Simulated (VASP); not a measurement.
# LiMg (P4/mmm) in VASP: notebook

Runs on LiMg. Level: r2SCAN. Tasks: single point.

All numbers are computed with VASP 6.6.1; they aren't measurements. Logs are shortened: lines on timing, memory, paths and dates and some standing lists are left out, and cuts for length are marked.

### Step 1. The cell of the first run

Symmetry: P4/mmm, No. 123, tetragonal system. Conventional cell: a = 3.415 Å, b = 3.415 Å, c = 2.903 Å, α = 90.00°, β = 90.00°, γ = 90.00°. Within 3.7 Å of Li (site symmetry 4/mmm) lie 8 Mg at 2.82 Å and 6 Li at 2.90 to 3.42 Å. Mg (site symmetry 4/mmm) has 8 Li at 2.82 Å and 6 Mg at 2.90 to 3.42 Å within 3.7 Å.

### Step 2. Single point, r2SCAN (strain -0.1500 x Voigt [0, 0, 1, 0, 0, 0])

Input file POSCAR:

```
LiMg
1.0
    3.4153260000      0.0000000000      0.0000000000
    0.0000000000      3.4153260000      0.0000000000
    0.0000000000      0.0000000000      2.9030271000
Li Mg
1 1
Direct
    0.0000000000      0.0000000000      0.0000000000
    0.5000000000      0.5000000000      0.5000000000
```

Input file INCAR.step1:

```
  PREC = Accurate
  ENCUT = 520
  ISMEAR = 0
  SIGMA = 0.15
  LREAL = F
  LASPH = T
  NELM = 80
  NBANDS = 10
  GGA = PE
  ALGO = Normal
  EDIFF = 1E-4
  LWAVE = T
  LCHARG = F
```

Input file INCAR.step2:

```
  PREC = Accurate
  ENCUT = 520
  EDIFF = 1E-6
  ISMEAR = 0
  SIGMA = 0.15
  LREAL = F
  LASPH = T
  NELM = 80
  ALGO = Normal
  ISIF = 2
  LWAVE = F
  LCHARG = F
  METAGGA = R2SCAN
  LMIXTAU = T
  NBANDS = 10
  ISTART = 1
```

Input file KPOINTS:

```
regular mesh
0
Gamma
  14 14 14
```

Potentials or basis: VASP PAW PBE potentials, release 64 (Li_sv, Mg).

Command:

```
$ cat potpaw_PBE.64/Li_sv/POTCAR potpaw_PBE.64/Mg/POTCAR > POTCAR
$ cp INCAR.step1 INCAR
$ mpirun -np 1 vasp_std > vasp.out
$ cp INCAR.step2 INCAR
$ mpirun -np 1 vasp_std > vasp.out
```

OUTCAR:

```text
PREC = Accurate
   ENCUT = 520
   EDIFF = 1E-6
   ISMEAR = 0
   LREAL = F
   LASPH = T
   NELM = 80
   ISIF = 2
   METAGGA = R2SCAN
   ISTART = 1

 ion  position               nearest neighbor table
   1  0.000  0.000  0.000-   2 2.82   2 2.82   2 2.82   2 2.82   2 2.82   2 2.82   2 2.82   2 2.82

   2  0.500  0.500  0.500-   1 2.82   1 2.82   1 2.82   1 2.82   1 2.82   1 2.82   1 2.82   1 2.82

  LATTYP: Found a simple tetragonal cell.
 ALAT       =     3.4153260000
 C/A-ratio  =     0.8500000000

  Lattice vectors:

 A1 = (   3.4153260000,   0.0000000000,   0.0000000000)
 A2 = (   0.0000000000,   3.4153260000,   0.0000000000)
 A3 = (   0.0000000000,   0.0000000000,   2.9030271000)

Analysis of symmetry for initial positions (statically):
=====================================================================
 Subroutine PRICEL returns:
 Original cell was already a primitive cell.

 Routine SETGRP: Setting up the symmetry group for a
 simple tetragonal supercell.

 Subroutine GETGRP returns: Found 16 space group operations
 (whereof 16 operations were pure point group operations)
 out of a pool of 16 trial point group operations.

The static configuration has the point symmetry D_4h.

Analysis of symmetry for dynamics (positions and initial velocities):
=====================================================================
 Subroutine PRICEL returns:
 Original cell was already a primitive cell.

 Routine SETGRP: Setting up the symmetry group for a
 simple tetragonal supercell.

 Subroutine GETGRP returns: Found 16 space group operations
 (whereof 16 operations were pure point group operations)
 out of a pool of 16 trial point group operations.

The dynamic configuration has the point symmetry D_4h.

 Subroutine INISYM returns: Found 16 space group operations
 (whereof 16 operations are pure point group operations),
 and found     1 'primitive' translations

----------------------------------------------------------------------------------------

                                     Primitive cell

  volume of cell :      33.8622

  direct lattice vectors                    reciprocal lattice vectors
     3.415326000  0.000000000  0.000000000     0.292797818  0.000000000  0.000000000
     0.000000000  3.415326000  0.000000000     0.000000000  0.292797818  0.000000000
     0.000000000  0.000000000  2.903027100     0.000000000  0.000000000  0.344468021

  length of vectors
     3.415326000  3.415326000  2.903027100     0.292797818  0.292797818  0.344468021
[... 88 lines left out ...]
   ISYM   =      2    0-nonsym 1-usesym 2-fastsym
   POTIM  = 0.5000    time-step for ionic-motion
   TEBEG  =    0.0;   TEEND  =   0.0 temperature during run
   PSTRESS=    0.0 pullay stress
   NELECT =       5.0000    total number of electrons
   NUPDOWN=      -1.0000    fix difference up-down
   EMIN   =  10.00;   EMAX   =-10.00  energy-range for DOS
   EFERMI =   0.00;   METHOD = LEGACY
   ISMEAR =     0;   SIGMA  =   0.15  broadening in eV -4-tet -1-fermi 0-gaus
   EFERMI_NEDOS =   21; number of points for ismear=-14 and -15
   IALGO  =     38    algorithm
   IMIX   =      4    mixing-type and parameters
     AMIX     =   0.40;   BMIX     =  1.00
     AMIX_MAG =   1.60;   BMIX_MAG =  1.00
  volume/ion in A,a.u.               =      16.93       114.26
  Fermi-wavevector in a.u.,A,eV,Ry     =   0.865286  1.635154 10.186953  0.748720
  Thomas-Fermi vector in A             =   1.983507
   LORBIT       =      0    0 simple, 1 ext, 2 COOP (PROOUT), +10 PAW based schemes
   METAGGA = R2SCAN    functional components
   LHFCALC =     F    Hartree Fock is set to
   AEXX    =    0.0000 exact exchange contribution
   IVDW    =     0    specifies the selected vdW correction
   LEPSILON=     F    determine dielectric tensor
   LRPA    =     F    only Hartree local field effects (RPA)
 non-spin polarized calculation
 Gauss-broadening in eV      SIGMA  =   0.15
  energy-cutoff  :      520.00
  volume of cell :       33.86
 maximum number of plane-waves:       931
 NGX is ok and might be reduce to    28
   NGX = 13   NGY = 13   NGZ = 11

 number of electron       4.9999994 magnetization

 Free energy of the ion-electron system (eV)
  ---------------------------------------------------
  ext. energy  EPLUGINS =         0.00000000
  ---------------------------------------------------
  free energy    TOTEN  =        -6.46595523 eV

  energy without entropy =       -6.45635224  energy(sigma->0) =       -6.46115374

 E-fermi :   2.5805     XC(G=0):  -9.1148

 val. band max:        2.5793589995   @ k =   0.3571   0.1429   0.2857
 cond. band min:       2.5827768926   @ k =   0.4286   0.2143   0.5000
 fundamental gap:      0.0034178931
 Fermi energy:         2.5804928477

 k-point     1 :       0.0000    0.0000    0.0000
  band No.  band energies     occupation
      1     -44.9107      2.00000
      2      -3.8681      2.00000
      3       7.2877      0.00000
      4       7.2877      0.00000
      5       8.1183      0.00000
      6       9.8944      0.00000
      7      12.3585      0.00000
      8      18.7676      0.00000
      9      19.2107      0.00000
     10      20.5339      0.00000
[... 287 lines left out ...]
 k-point    24 :       0.3571    0.2143    0.0000
  band No.  band energies     occupation
      1     -44.9078      2.00000
      2      -1.8985      2.00000
      3       1.6244      2.00000
      4       5.5605      0.00000
      5       8.8683      0.00000
      6      14.3242      0.00000
      7      14.9707      0.00000
      8      17.5516      0.00000
      9      18.2517      0.00000
     10      19.1642      0.00000

 [... further k-points ...]

------------------------ aborting loop because EDIFF is reached ----------------------------------------

  FORCE on cell =-STRESS in cart. coord.  units (eV):
  Direction    XX          YY          ZZ          XY          YZ          ZX
  --------------------------------------------------------------------------------------
  -------------------------------------------------------------------------------------
  Total        0.9188758      0.9188758      2.5844857      0.0000000      0.0000000      0.0000000
  in kB       43.4762407     43.4762407    122.2839034      0.0000000      0.0000000      0.0000000
  external PRESSURE =      69.7454616 kB  Pullay stress =       0.0000000 kB

 VOLUME and BASIS-vectors are now :
 -----------------------------------------------------------------------------
  energy-cutoff  :      520.00
  volume of cell :       33.86
      direct lattice vectors                 reciprocal lattice vectors
     3.415326000  0.000000000  0.000000000     0.292797818  0.000000000  0.000000000
     0.000000000  3.415326000  0.000000000     0.000000000  0.292797818  0.000000000
     0.000000000  0.000000000  2.903027100     0.000000000  0.000000000  0.344468021

 POSITION                                       TOTAL-FORCE (eV/Angst)
 -----------------------------------------------------------------------------------
      0.00000      0.00000      0.00000         0.000000      0.000000      0.000000
      1.70766      1.70766      1.45151         0.000000      0.000000      0.000000
 -----------------------------------------------------------------------------------
    total drift:                               -0.000000     -0.000000     -0.000000

  FREE ENERGIE OF THE ION-ELECTRON SYSTEM (eV)
  ---------------------------------------------------
  free  energy   TOTEN  =        -6.4659552305 eV

  energy  without entropy=       -6.4563522446  energy(sigma->0) =       -6.46115374
```

OUTCAR.step1:

```text
PREC = Accurate
   ENCUT = 520
   ISMEAR = 0
   LREAL = F
   LASPH = T
[... 535 lines left out ...]
 -----------------------------------------------------------------------------------
      0.00000      0.00000      0.00000         0.000000      0.000000      0.000000
      1.70766      1.70766      1.45151         0.000000      0.000000      0.000000
 -----------------------------------------------------------------------------------
    total drift:                               -0.000000     -0.000000     -0.000000

  FREE ENERGIE OF THE ION-ELECTRON SYSTEM (eV)
  ---------------------------------------------------
  free  energy   TOTEN  =        -3.3581336057 eV

  energy  without entropy=       -3.3480512753  energy(sigma->0) =       -3.35309244
```

OSZICAR.step1:

```text
N       E                     dE             d eps       ncg     rms          rms(c)
DAV:   1     0.314843702594E+01    0.31484E+01   -0.13495E+03  5760   0.379E+02
DAV:   2    -0.316258099207E+01   -0.63110E+01   -0.60469E+01  7624   0.631E+01
DAV:   3    -0.340340848604E+01   -0.24083E+00   -0.23955E+00  7752   0.861E+00
DAV:   4    -0.341083757635E+01   -0.74291E-02   -0.74235E-02  7626   0.136E+00
DAV:   5    -0.341097436179E+01   -0.13679E-03   -0.13678E-03  7594   0.158E-01    0.893E-01
DAV:   6    -0.337920663873E+01    0.31768E-01   -0.10549E-02  7036   0.317E-01    0.551E-01
DAV:   7    -0.335824632470E+01    0.20960E-01   -0.27896E-02  7012   0.503E-01    0.666E-02
DAV:   8    -0.335814148561E+01    0.10484E-03   -0.11256E-03  6694   0.157E-01    0.123E-02
DAV:   9    -0.335813360572E+01    0.78799E-05   -0.23201E-05  4432   0.235E-02
   1 F= -.33581336E+01 E0= -.33530924E+01  d E =-.100823E-01
```

Wall time 3 min (1 thread of AMD EPYC 9R45 (Zen 5), shared host); peak memory 0.2 GiB.

What came out:

```yaml
Free_energy: -6.4660 eV
Band_gap_on_the_k_mesh: zero (an odd number of electrons rules out a gap without spin polarisation)
```

Caveat: the cell differs from its parent crystal (strain -0.1500 x Voigt [0, 0, 1, 0, 0, 0]); the cutoff is under 1.25 times the usual one of these potentials, so pressure, stress and relaxed cells hold a basis-set (Pulay) error; the PAW data sets were made with another functional, which shifts forces and pressure a little.

### Step 3. Single point, r2SCAN (strain -0.1125 x Voigt [0, 0, 1, 0, 0, 0])

POSCAR, as its differences from that of step 2:

```diff
@@ -4,3 +4,3 @@
     0.0000000000      3.4153260000      0.0000000000
-    0.0000000000      0.0000000000      2.9030271000
+    0.0000000000      0.0000000000      3.0311018250
 Li Mg
```

INCAR.step1 is that of step 2.

INCAR.step2 is that of step 2.

KPOINTS is that of step 2.

Potentials or basis: VASP PAW PBE potentials, release 64 (Li_sv, Mg).

Command:

```
$ cat potpaw_PBE.64/Li_sv/POTCAR potpaw_PBE.64/Mg/POTCAR > POTCAR
$ cp INCAR.step1 INCAR
$ mpirun -np 1 vasp_std > vasp.out
$ cp INCAR.step2 INCAR
$ mpirun -np 1 vasp_std > vasp.out
```

Run time: 2.9 min. Hardware: 1 thread of AMD EPYC 9R45 (Zen 5), shared host; peak memory 0.21 GiB.

The run converged. Its results:

| Quantity | Value |
| --- | --- |
| Free energy | -6.5576 eV |
| Band gap on the k mesh | zero (an odd number of electrons rules out a gap without spin polarisation) |

Levels at points of the mesh, in eV from the Fermi level:
```
           k point  band 1  band 2  band 3  band 4  band 5  band 6  band 7
(0.00, 0.00, 0.00)  -47.52   -6.33    4.93    4.93    5.72    7.07    8.49
(0.50, 0.00, 0.00)  -47.52   -4.03   -2.48    7.48    8.74    8.89   10.80
(0.50, 0.50, 0.00)  -47.51   -1.20   -1.20   -0.01    2.21   13.53   14.87
(0.00, 0.00, 0.50)  -47.51   -3.04   -1.93    8.15    8.15    9.32    9.80
(0.50, 0.00, 0.50)  -47.51   -0.58   -0.38    1.23    2.71   11.24   11.83
(0.50, 0.50, 0.50)  -47.51    2.49    2.58    2.58    2.69    3.31    3.31
```

Caveat: the cell differs from its parent crystal (strain -0.1125 x Voigt [0, 0, 1, 0, 0, 0]); the cutoff is under 1.25 times the usual one of these potentials, so pressure, stress and relaxed cells hold a basis-set (Pulay) error; the PAW data sets were made with another functional, which shifts forces and pressure a little.
